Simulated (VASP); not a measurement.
# Al in VASP: further runs, part 3 of 3

VASP 6.6.1. The steps go on from the part before.

## 4. Relaxation of the atoms, LDA

INCAR reads:

```
ALGO = Normal
DIPOL = 0.5 0.5 0.500
EDIFF = 1E-6
EDIFFG = -0.03
ENCUT = 520
IBRION = 2
IDIPOL = 3
ISIF = 2
ISMEAR = 0
LASPH = True
LCHARG = False
LDIPOL = True
LREAL = False
LWAVE = False
NELM = 60
NSW = 70
PREC = Accurate
SIGMA = 0.1
```

KPOINTS reads:

```
Automatic mesh
0
Gamma
  10 10 1
  0.5 0.5 0
```

POSCAR reads:

```
Al
1.0
    2.8171865510      0.0000000000      0.0000000000
    0.0000000000      2.8171865510      0.0000000000
    0.0000000000      0.0000000000     17.9841034282
Al
3
Selective dynamics
Direct
    0.5000000000      0.5000000000      0.3892326369  F F F
    0.0000000000      0.0000000000      0.5000000000  T T T
    0.5000000000      0.5000000000      0.6107673631  T T T
```

Potentials or basis: VASP PAW LDA potentials, release 64 (Al).

Run with:

```console
$ cat potpaw_LDA.64/Al/POTCAR > POTCAR
$ mpirun -np 1 vasp_std > vasp.out
```

OUTCAR:

```text
EDIFF = 1E-6
   EDIFFG = -0.03
   ENCUT = 520
   IBRION = 2
   ISIF = 2
   ISMEAR = 0
   LASPH = True
   LREAL = False
   NELM = 60
   NSW = 70
   PREC = Accurate

 ion  position               nearest neighbor table
   1  0.500  0.500  0.389-   2 2.82   2 2.82   2 2.82   2 2.82
   2  0.000  0.000  0.500-   1 2.82   3 2.82   1 2.82   3 2.82   1 2.82   3 2.82   1 2.82   3 2.82

   3  0.500  0.500  0.611-   2 2.82   2 2.82   2 2.82   2 2.82

  LATTYP: Found a simple tetragonal cell.
 ALAT       =     2.8171865510
 C/A-ratio  =     6.3837105221

  Lattice vectors:

 A1 = (   2.8171865510,   0.0000000000,   0.0000000000)
 A2 = (   0.0000000000,   2.8171865510,   0.0000000000)
 A3 = (   0.0000000000,   0.0000000000,  17.9841034282)

Analysis of symmetry for initial positions (statically):
=====================================================================
 Subroutine PRICEL returns:
 Original cell was already a primitive cell.

 Routine SETGRP: Setting up the symmetry group for a
 simple tetragonal supercell.

 Subroutine GETGRP returns: Found 16 space group operations
 (whereof 16 operations were pure point group operations)
 out of a pool of 16 trial point group operations.

The static configuration has the point symmetry D_4h.

Analysis of symmetry for dynamics (positions and initial velocities):
=====================================================================
 Subroutine PRICEL returns:
 Original cell was already a primitive cell.

 Routine SETGRP: Setting up the symmetry group for a
 simple tetragonal supercell.

 Subroutine GETGRP returns: Found 16 space group operations
 (whereof 16 operations were pure point group operations)
 out of a pool of 16 trial point group operations.

The dynamic configuration has the point symmetry D_4h.

Analysis of constrained symmetry for selective dynamics:
=====================================================================
 Subroutine PRICEL returns:
 Original cell was already a primitive cell.

 Routine SETGRP: Setting up the symmetry group for a
 simple tetragonal supercell.

 Subroutine GETGRP returns: Found  8 space group operations
 (whereof  8 operations were pure point group operations)
 out of a pool of 16 trial point group operations.

The constrained configuration has the point symmetry C_4v.

 Subroutine INISYM returns: Found  8 space group operations
 (whereof  8 operations are pure point group operations),
 and found     1 'primitive' translations

----------------------------------------------------------------------------------------

                                     Primitive cell

  volume of cell :     142.7316

  direct lattice vectors                    reciprocal lattice vectors
     2.817186551  0.000000000  0.000000000     0.354964069  0.000000000  0.000000000
     0.000000000  2.817186551  0.000000000     0.000000000  0.354964069  0.000000000
     0.000000000  0.000000000 17.984103428     0.000000000  0.000000000  0.055604662

  length of vectors
     2.817186551  2.817186551 17.984103428     0.354964069  0.354964069  0.055604662

  position of ions in fractional coordinates (direct lattice)
     0.500000000  0.500000000  0.389232637
[... 69 lines left out ...]
   NELM   =     60;   NELMIN=  2; NELMDL= -5     # of ELM steps
   EDIFF  = 0.1E-05   stopping-criterion for ELM
   LREAL  =      F    real-space projection
   EDIFFG = -.3E-01   stopping-criterion for IOM
   NSW    =     70    number of steps for IOM
   IBRION =      2    ionic relax: 0-MD 1-quasi-New 2-CG
   NFREE  =      1    steps in history (QN), initial steepest desc. (CG)
   ISIF   =      2    stress and relaxation
   ISYM   =      2    0-nonsym 1-usesym 2-fastsym
   POTIM  = 0.5000    time-step for ionic-motion
   TEBEG  =    0.0;   TEEND  =   0.0 temperature during run
   PSTRESS=    0.0 pullay stress
   NELECT =       9.0000    total number of electrons
   NUPDOWN=      -1.0000    fix difference up-down
   EMIN   =  10.00;   EMAX   =-10.00  energy-range for DOS
   EFERMI =   0.00;   METHOD = LEGACY
   ISMEAR =     0;   SIGMA  =   0.10  broadening in eV -4-tet -1-fermi 0-gaus
   EFERMI_NEDOS =   21; number of points for ismear=-14 and -15
   IALGO  =     38    algorithm
   IMIX   =      4    mixing-type and parameters
     AMIX     =   0.40;   BMIX     =  1.00
     AMIX_MAG =   1.60;   BMIX_MAG =  1.00
  volume/ion in A,a.u.               =      47.58       321.07
  Fermi-wavevector in a.u.,A,eV,Ry     =   0.651602  1.231349  5.776830  0.424585
  Thomas-Fermi vector in A             =   1.721254
   LORBIT       =      0    0 simple, 1 ext, 2 COOP (PROOUT), +10 PAW based schemes
   GGA     = CA    functional components
   LHFCALC =     F    Hartree Fock is set to
   AEXX    =    0.0000 exact exchange contribution
   IVDW    =     0    specifies the selected vdW correction
   LEPSILON=     F    determine dielectric tensor
   LRPA    =     F    only Hartree local field effects (RPA)
 conjugate gradient relaxation of ions
 non-spin polarized calculation
 Gauss-broadening in eV      SIGMA  =   0.10
  energy-cutoff  :      520.00
  volume of cell :      142.73
 maximum number of plane-waves:      3877
 NGX is ok and might be reduce to    24
   NGX = 11   NGY = 11   NGZ = 67

--------------------------------------- Ionic step        1  -------------------------------------------

 number of electron       9.0000000 magnetization

 Free energy of the ion-electron system (eV)
  ---------------------------------------------------
  ext. energy  EPLUGINS =         0.00000000
  ---------------------------------------------------
  free energy    TOTEN  =       -11.44500207 eV

  energy without entropy =      -11.43566726  energy(sigma->0) =      -11.44033466

------------------------ aborting loop because EDIFF is reached ----------------------------------------

  FORCE on cell =-STRESS in cart. coord.  units (eV):
  Direction    XX          YY          ZZ          XY          YZ          ZX
  --------------------------------------------------------------------------------------
  -------------------------------------------------------------------------------------
  Total       -1.5699002     -1.5699002      0.4117177      0.0000000      0.0000000      0.0000000
  in kB      -17.6223015    -17.6223015      4.6215757      0.0000000      0.0000000      0.0000000
  external PRESSURE =     -10.2076758 kB  Pullay stress =       0.0000000 kB
[... 277 lines left out ...]
  FREE ENERGIE OF THE ION-ELECTRON SYSTEM (eV)
  ---------------------------------------------------
  free  energy   TOTEN  =       -11.4504026719 eV

  energy  without entropy=      -11.4437013999  energy(sigma->0) =      -11.44705204

 dipolmoment           0.000000      0.000000      0.000102 electrons x Angstroem

--------------------------------------- Ionic step        9  -------------------------------------------

 number of electron       9.0000000 magnetization

 dipolmoment           0.000000      0.000000     -0.000277 electrons x Angstroem

 Free energy of the ion-electron system (eV)
  ---------------------------------------------------
  ext. energy  EPLUGINS =         0.00000000
  ---------------------------------------------------
  free energy    TOTEN  =       -11.45067175 eV

  energy without entropy =      -11.44398524  energy(sigma->0) =      -11.44732850

 E-fermi :  -0.2398     XC(G=0):  -4.6367

 val. band max:       -0.2639413012   @ k =   0.2500   0.1500   0.0000
 cond. band min:      -0.1595386351   @ k =   0.2500   0.2500   0.0000
 fundamental gap:      0.1044026662
 Fermi energy:        -0.2397902137

 k-point     1 :       0.0500    0.0500    0.0000
  band No.  band energies     occupation
      1     -10.5259      2.00000
      2      -8.3186      2.00000
      3      -4.9893      2.00000
      4      -1.9880      2.00000
      5       1.8165      0.00000
      6       3.8121      0.00000
      7       4.4153      0.00000
      8       4.6049      0.00000
[... 144 lines left out ...]
 k-point    15 :       0.4500    0.4500    0.0000
  band No.  band energies     occupation
      1      -3.3836      2.00000
      2      -2.1956      2.00000
      3      -1.2760      2.00000
      4      -0.7533      2.00000
      5      -0.1542      0.22637
      6       0.4573      0.00000
      7       1.4331      0.00000
      8       1.8836      0.00000

------------------------ aborting loop because EDIFF is reached ----------------------------------------

 vacuum level on the upper side and lower side of the slab       (xc-potential included)        -0.012        -0.006

  FORCE on cell =-STRESS in cart. coord.  units (eV):
  Direction    XX          YY          ZZ          XY          YZ          ZX
  --------------------------------------------------------------------------------------
  -------------------------------------------------------------------------------------
  Total       -1.7258582     -1.7258582     -0.0223327      0.0000000      0.0000000     -0.0000000
  in kB      -19.3729473    -19.3729473     -0.2506866      0.0000000      0.0000000     -0.0000000
  external PRESSURE =     -12.9988604 kB  Pullay stress =       0.0000000 kB
[... 18 lines left out ...]
  FREE ENERGIE OF THE ION-ELECTRON SYSTEM (eV)
  ---------------------------------------------------
  free  energy   TOTEN  =       -11.4506717531 eV

  energy  without entropy=      -11.4439852448  energy(sigma->0) =      -11.44732850

 reached required accuracy - stopping structural energy minimisation

 vacuum level on the upper side and lower side of the slab         4.310         4.316
```

OSZICAR:

```text
N       E                     dE             d eps       ncg     rms          rms(c)
DAV:   1     0.220768860702E+02    0.22077E+02   -0.28473E+03   240   0.724E+02
DAV:   2    -0.116295709017E+02   -0.33706E+02   -0.32100E+02   408   0.931E+01
DAV:   3    -0.120700273493E+02   -0.44046E+00   -0.43836E+00   352   0.157E+01
[... 79 lines left out ...]
DAV:   1    -0.114506799980E+02   -0.27718E-03   -0.74234E-03   304   0.552E-01    0.185E-02
DAV:   2    -0.114506841967E+02   -0.41987E-05   -0.51822E-04   344   0.151E-01    0.166E-02
DAV:   3    -0.114506729114E+02    0.11285E-04   -0.18464E-04   296   0.609E-02    0.788E-03
DAV:   4    -0.114506717164E+02    0.11950E-05   -0.25566E-05   328   0.274E-02    0.620E-03
DAV:   5    -0.114506717531E+02   -0.36732E-07   -0.34574E-06   288   0.116E-02
   9 F= -.11450672E+02 E0= -.11447328E+02  d E =-.269081E-03
```

Run time: 72 s. Hardware: 1 thread of Intel Xeon Platinum 8259CL at 2.50GHz (Skylake/Cascade Lake), shared host; peak memory 0.2 GiB.

Results:

| Item | Value |
| --- | --- |
| Free energy | -11.4507 eV |
| Energy gained by relaxing | 1.9 meV/atom |
| Ionic steps | 9 |

The path:
```
step  energy change (eV)  largest force on free atoms (eV/Å)  pressure (GPa)
   1              0.0000                              0.1038           -1.02
   2             -0.0005                              0.0952           -1.03
   3             -0.0017                              0.0683           -1.08
   4             -0.0029                              0.1244           -1.17
   5             -0.0035                              0.1141           -1.18
   6             -0.0048                              0.0846           -1.24
   7             -0.0051                              0.0639           -1.37
   8             -0.0054                              0.0505           -1.32
   9             -0.0057                              0.0231           -1.30
```

Final structure:
```
CELL_PARAMETERS angstrom
2.81719 0.00000 0.00000
0.00000 2.81719 0.00000
0.00000 0.00000 17.98410
ATOMIC_POSITIONS crystal
Al 0.50000 0.50000 0.38923
Al 0.00000 0.00000 0.50217
Al 0.50000 0.50000 0.61566
```

Levels at points of the mesh, in eV from the Fermi level:
| k point | band 1 | band 2 | band 3 | band 4 | band 5 | band 6 | band 7 | band 8 |
| --- | --- | --- | --- | --- | --- | --- | --- | --- |
| (0.05, 0.05, 0.00) | -10.29 | -8.08 | -4.75 | -1.75 | 2.06 | 4.05 | 4.66 | 4.84 |
